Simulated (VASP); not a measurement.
# Al2Pd (Fm-3m) in VASP: single point with PBEsol

Aim: the single point of Al2Pd with PBEsol.

Everything below comes from runs of VASP 6.6.1. Logs are shortened: lines on timing, memory, paths and dates and some standing lists are left out, and cuts for length are marked.

### 1 The cell of the first run

It takes space group Fm-3m (No. 225, cubic). The conventional cell has a = 5.899 Å, b = 5.899 Å, c = 5.899 Å, α = 90.00°, β = 90.00°, γ = 90.00°. Within 3.4 Å of Al (site symmetry -43m) lie 4 Pd at 2.55 Å and 6 Al at 2.95 Å. Pd (site symmetry m-3m) has 8 Al at 2.55 Å within 3.4 Å.

### 2 Single point, PBEsol

File INCAR:

```
SYSTEM = Al2Pd
PREC = Accurate
ENCUT = 500
EDIFF = 1E-6
ISMEAR = -1
SIGMA = 0.05
LREAL = .FALSE.
LASPH = .TRUE.
NELM = 120
ALGO = Normal
ISIF = 2
LWAVE = .FALSE.
LCHARG = .TRUE.
GGA = PS
LELF = .TRUE.
LVHAR = .TRUE.
NBANDS = 15
GGA_COMPAT = .FALSE.
```

File KPOINTS:

```
Automatic mesh
0
G
  4 4 4
  0 0 0
```

File POSCAR:

```
Al2Pd
1.0
    0.0000000000      2.9495000000      2.9495000000
    2.9495000000      0.0000000000      2.9495000000
    2.9495000000      2.9495000000      0.0000000000
Al Pd
2 1
Direct
    0.2500000000      0.2500000000      0.2500000000
    0.7500000000      0.7500000000      0.7500000000
    0.0000000000      0.0000000000      0.0000000000
```

Potentials or basis: VASP PAW PBE potentials, release 64 (Al, Pd).

Run with:

```bash
> cat potpaw_PBE.64/Al/POTCAR potpaw_PBE.64/Pd/POTCAR > POTCAR
> mpirun -np 1 vasp_std > vasp.out
```

OUTCAR:

```text
SYSTEM = Al2Pd
   PREC = Accurate
   ENCUT = 500
   EDIFF = 1E-6
   ISMEAR = -1
   LREAL = .FALSE.
   LASPH = .TRUE.
   NELM = 120
   ISIF = 2
   GGA = PS

 ion  position               nearest neighbor table
   1  0.250  0.250  0.250-   3 2.55   3 2.55   3 2.55   3 2.55   2 2.95   2 2.95   2 2.95   2 2.95
                             2 2.95   2 2.95
   2  0.750  0.750  0.750-   3 2.55   3 2.55   3 2.55   3 2.55   1 2.95   1 2.95   1 2.95   1 2.95
                             1 2.95   1 2.95
   3  0.000  0.000  0.000-   2 2.55   2 2.55   1 2.55   1 2.55   2 2.55   1 2.55   2 2.55   1 2.55

  LATTYP: Found a face centered cubic cell.
 ALAT       =     5.8990000000

  Lattice vectors:

 A1 = (   0.0000000000,   2.9495000000,   2.9495000000)
 A2 = (   2.9495000000,   0.0000000000,   2.9495000000)
 A3 = (   2.9495000000,   2.9495000000,   0.0000000000)

Analysis of symmetry for initial positions (statically):
=====================================================================
 Subroutine PRICEL returns:
 Original cell was already a primitive cell.

 Routine SETGRP: Setting up the symmetry group for a
 face centered cubic supercell.

 Subroutine GETGRP returns: Found 48 space group operations
 (whereof 48 operations were pure point group operations)
 out of a pool of 48 trial point group operations.

The static configuration has the point symmetry O_h .

Analysis of symmetry for dynamics (positions and initial velocities):
=====================================================================
 Subroutine PRICEL returns:
 Original cell was already a primitive cell.

 Routine SETGRP: Setting up the symmetry group for a
 face centered cubic supercell.

 Subroutine GETGRP returns: Found 48 space group operations
 (whereof 48 operations were pure point group operations)
 out of a pool of 48 trial point group operations.

The dynamic configuration has the point symmetry O_h .

 Subroutine INISYM returns: Found 48 space group operations
 (whereof 48 operations are pure point group operations),
 and found     1 'primitive' translations

----------------------------------------------------------------------------------------

                                     Primitive cell

  volume of cell :      51.3186

  direct lattice vectors                    reciprocal lattice vectors
     0.000000000  2.949500000  2.949500000    -0.169520258  0.169520258  0.169520258
     2.949500000  0.000000000  2.949500000     0.169520258 -0.169520258  0.169520258
     2.949500000  2.949500000  0.000000000     0.169520258  0.169520258 -0.169520258
[... 81 lines left out ...]
   NUPDOWN=      -1.0000    fix difference up-down
   EMIN   =  10.00;   EMAX   =-10.00  energy-range for DOS
   EFERMI =   0.00;   METHOD = LEGACY
   ISMEAR =    -1;   SIGMA  =   0.05  broadening in eV -4-tet -1-fermi 0-gaus
   EFERMI_NEDOS =   21; number of points for ismear=-14 and -15
   IALGO  =     38    algorithm
   IMIX   =      4    mixing-type and parameters
     AMIX     =   0.40;   BMIX     =  1.00
     AMIX_MAG =   1.60;   BMIX_MAG =  1.00
  volume/ion in A,a.u.               =      17.11       115.44
  Fermi-wavevector in a.u.,A,eV,Ry     =   1.110085  2.097757 16.766321  1.232290
  Thomas-Fermi vector in A             =   2.246633
   LORBIT       =      0    0 simple, 1 ext, 2 COOP (PROOUT), +10 PAW based schemes
   GGA     = PS    functional components
   LHFCALC =     F    Hartree Fock is set to
   AEXX    =    0.0000 exact exchange contribution
   IVDW    =     0    specifies the selected vdW correction
   LEPSILON=     F    determine dielectric tensor
   LRPA    =     F    only Hartree local field effects (RPA)
 non-spin polarized calculation
  energy-cutoff  :      500.00
  volume of cell :       51.32
 maximum number of plane-waves:      1316
   NGX = 15   NGY = 15   NGZ = 15

 number of electron      15.9999994 magnetization

 Free energy of the ion-electron system (eV)
  ---------------------------------------------------
  ext. energy  EPLUGINS =         0.00000000
  ---------------------------------------------------
  free energy    TOTEN  =       -16.01980153 eV

  energy without entropy =      -15.99716277  energy(sigma->0) =      -16.00848215

 E-fermi :   7.3974     XC(G=0): -10.7351

 val. band max:        7.3530011226   @ k =   0.5000   0.2500   0.0000
 cond. band min:       8.0217222346   @ k =   0.2500   0.2500   0.0000
 fundamental gap:      0.6687211119
 Fermi energy:         7.3973665193

 k-point     1 :       0.0000    0.0000    0.0000
  band No.  band energies     occupation
      1      -2.0073      2.00000
      2       2.7645      2.00000
      3       2.7645      2.00000
      4       2.7645      2.00000
      5       3.8888      2.00000
      6       3.8888      2.00000
      7      10.7709      0.00000
      8      11.5830      0.00000
      9      11.5830      0.00000
     10      11.5830      0.00000
     11      12.1325      0.00000
     12      12.1325      0.00000
     13      12.1325      0.00000
     14      14.0933      0.00000
[... 113 lines left out ...]
      2       1.8299      2.00000
      3       2.6859      2.00000
      4       3.1496      2.00000
      5       3.7879      2.00000
      6       4.4997      2.00000
      7       4.7313      2.00000
      8       4.7313      2.00000
      9       6.4058      2.00000
     10      12.4168      0.00000
     11      12.4168      0.00000
     12      13.5780      0.00000
     13      14.2588      0.00000
     14      17.7860      0.00000
     15      19.6945      0.00000

------------------------ aborting loop because EDIFF is reached ----------------------------------------

  FORCE on cell =-STRESS in cart. coord.  units (eV):
  Direction    XX          YY          ZZ          XY          YZ          ZX
  --------------------------------------------------------------------------------------
  -------------------------------------------------------------------------------------
  Total       -0.1339564     -0.1339564     -0.1339564      0.0000000      0.0000000     -0.0000000
  in kB       -4.1821417     -4.1821417     -4.1821417      0.0000000      0.0000000     -0.0000000
  external PRESSURE =      -4.1821417 kB  Pullay stress =       0.0000000 kB

 VOLUME and BASIS-vectors are now :
 -----------------------------------------------------------------------------
  energy-cutoff  :      500.00
  volume of cell :       51.32
      direct lattice vectors                 reciprocal lattice vectors
     0.000000000  2.949500000  2.949500000    -0.169520258  0.169520258  0.169520258
     2.949500000  0.000000000  2.949500000     0.169520258 -0.169520258  0.169520258
     2.949500000  2.949500000  0.000000000     0.169520258  0.169520258 -0.169520258

 POSITION                                       TOTAL-FORCE (eV/Angst)
 -----------------------------------------------------------------------------------
      1.47475      1.47475      1.47475         0.000000      0.000000      0.000000
      4.42425      4.42425      4.42425        -0.000000     -0.000000     -0.000000
      0.00000      0.00000      0.00000         0.000000      0.000000      0.000000
 -----------------------------------------------------------------------------------
    total drift:                                0.000000     -0.000000     -0.000000

  FREE ENERGIE OF THE ION-ELECTRON SYSTEM (eV)
  ---------------------------------------------------
  free  energy   TOTEN  =       -16.0198015281 eV

  energy  without entropy=      -15.9971627703  energy(sigma->0) =      -16.00848215
```

stdout:

```text
POSCAR found type information on POSCAR AlPd
 POSCAR found :  2 types and       3 ions
 scaLAPACK will be used
 -----------------------------------------------------------------------------
|                                                                             |
|                                                                             |
|     You enforced a specific xc type in the INCAR file but a different       |
|     I HOPE YOU KNOW WHAT YOU ARE DOING!                                     |
|                                                                             |
 -----------------------------------------------------------------------------

 LDA part: xc-table for (Slater+PW92), standard interpolation
 POSCAR, INCAR and KPOINTS ok, starting setup
 FFT: planning ... GRIDC
 FFT: planning ... GRID_SOFT
 FFT: planning ... GRID
 WAVECAR not read
 entering main loop
```

It took 6.7 s on 1 thread of Intel Xeon 6975P-C, shared host; peak memory 0.16 GiB.

Results:

```yaml
Free_energy: -16.0198 eV
Pressure: -0.4 GPa
Band_gap_on_the_k_mesh: zero (band 8 reaches 11.58 eV, above the bottom of band 9 at 6.13 eV)
```

Caveat: the k points lie up to 0.46 Å⁻¹ apart; the PAW data sets were made with another functional, which shifts forces and pressure a little.
